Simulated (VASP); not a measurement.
# Hyperfine tensors: gyromagnetic ratios left out

Each of these inputs has this fault, where another one for the same material works. The last column compares the two results.

| Material | Functional | What happens |
|---|---|---|
| Si₅₃P, defect | PBE | largest dipolar value off by up to 112 % of the largest value; isotropic part with core off by up to 94 % of the largest value |
| Si₅₂P, defect | r2SCAN | isotropic part with core off by up to 112 % of the largest value; largest dipolar value off by up to 94 % of the largest value |
| C₅₃P, defect | PBEsol | isotropic part with core off by up to 94 % of the largest value; largest dipolar value off by up to 94 % of the largest value |

The input for Si₅₃P that works:

INCAR:
```
SYSTEM = Si53P
GGA = PE ; PREC = Accurate
ENCUT = 350 ; EDIFF = 1E-7
LREAL = Auto ; LASPH = .True.
ALGO = Normal ; NELM = 120
LWAVE = .False. ; LCHARG = .False.
ISMEAR = 0 ; SIGMA = 0.02
ISPIN = 2 ; MAGMOM = 0.2 0 0 0 0 0 0 0 0 0 0 0 0 0 0 0 0 0 0 0 0 0 0 0 0 0 0 0.2 0 0.2 0 0 0 0.2 0 0 0 0 0 0 0 0 0 0 0 0.2 0 0 0 0 0 0 0 0
LORBIT = 11 ; NUPDOWN = 1
LHYPERFINE = .True. ; NGYROMAG = 17.2515 -8.4655
KPAR = 2
```

KPOINTS:
```
Automatic mesh
0
Gamma
  2 2 2
  0 0 0
```

POSCAR:
```
Si53P
1.0
    0.0000000000      8.1655535595      8.1655535595
    8.1655535595      0.0000000000      8.1655535595
    8.1655535595      8.1655535595      0.0000000000
P Si
1 53
Direct
    0.1671701965      0.1667320401      0.1661782130
    0.1662157938      0.1660975060      0.4995781898
    0.1663253876      0.1666279596      0.8344319367
    0.1661819497      0.4995140329      0.1662049040
    0.1668238027      0.4999421512      0.4998498683
    0.1661229612      0.5004103023      0.8342053583
    0.1665142385      0.8345218360      0.1660783118
    0.1664548769      0.8348802910      0.4990558207
    0.1667908814      0.8336831086      0.8333077619
    0.4997969265      0.1661836717      0.1662437395
    0.4999325956      0.1668792105      0.4999067700
    0.4997790009      0.1664898015      0.8343310757
    0.5000060063      0.4998161989      0.1668410563
    0.5000405591      0.4999980682      0.4999052712
    0.5001451750      0.5002053573      0.8332319921
    0.5002131823      0.8344193534      0.1659339770
    0.5001694890      0.8332685874      0.5000975648
    0.5001600962      0.8332978172      0.8331788656
    0.8348009275      0.1664287764      0.1664259060
    0.8348484852      0.1662202376      0.4996809072
    0.8334174838      0.1667846276      0.8336881845
    0.8348961676      0.4997162959      0.1661843568
    0.8332376907      0.5001370808      0.5002070875
    0.8332272382      0.5002183152      0.8332383125
    0.8335101671      0.8336665124      0.1667977256
    0.8332751034      0.8332940723      0.5001030280
    0.8333102065      0.8335706075      0.8329701751
    0.2506435164      0.2503555062      0.2504640641
    0.2505875125      0.2506169850      0.5825376718
    0.2505965180      0.2513258579      0.9145887515
    0.2506804974      0.5825815923      0.2505272443
    0.2506552493      0.5829610818      0.5823363797
    0.2498643597      0.5837313119      0.9166691570
    0.2510905721      0.9151638306      0.2499400651
    0.2499529315      0.9167019845      0.5832905882
    0.2499520680      0.9171184550      0.9166234697
    0.5828853071      0.2505054312      0.2506673705
    0.5829204777      0.2506671288      0.5824527575
    0.5834244224      0.2499384676      0.9167902446
    0.5829652260      0.5824971637      0.2505345246
    0.5834103026      0.5834224498      0.5834363242
    0.5833920270      0.5834250871      0.9165616842
    0.5835767264      0.9167006741      0.2498311758
    0.5834227801      0.9165846360      0.5833487385
    0.5833942599      0.9169720835      0.9164309494
    0.9157348023      0.2505010797      0.2505263938
    0.9167355822      0.2498067916      0.5837003647
    0.9168421278      0.2500305456      0.9169729458
    0.9166932374      0.5836464123      0.2499710690
    0.9165138958      0.5834387268      0.5834217238
    0.9166126088      0.5836174138      0.9166423277
    0.9170517222      0.9169440030      0.2499242578
    0.9169462029      0.9168219627      0.5830141446
    0.9166854771      0.9167335184      0.9166962524
```

Commands:
```
cat potpaw_PBE.64/P/POTCAR potpaw_PBE.64/Si/POTCAR > POTCAR
mpirun -np 4 vasp_std > vasp.out
```

Changes against the working input:
```
- NGYROMAG = 17.2515 -8.4655
```

The working inputs serve as the yardstick here. Their own meshes and cutoffs needn't be converged.

Timing: 9 timed runs behind this (inputs of 53 to 54 atoms) took 9.7 min to 4.5 h of wall time each (median 48 min), on 4 MPI ranks of various AMD EPYC and Intel Xeon processors. Among them: PBEsol relaxation (54 atoms), 3.2 h; PBE relaxation (54 atoms), 3.3 h; r2SCAN relaxation (53 atoms), 4.5 h. The times give a sense of scale, and aren't a controlled comparison. The hosts were shared with other jobs.
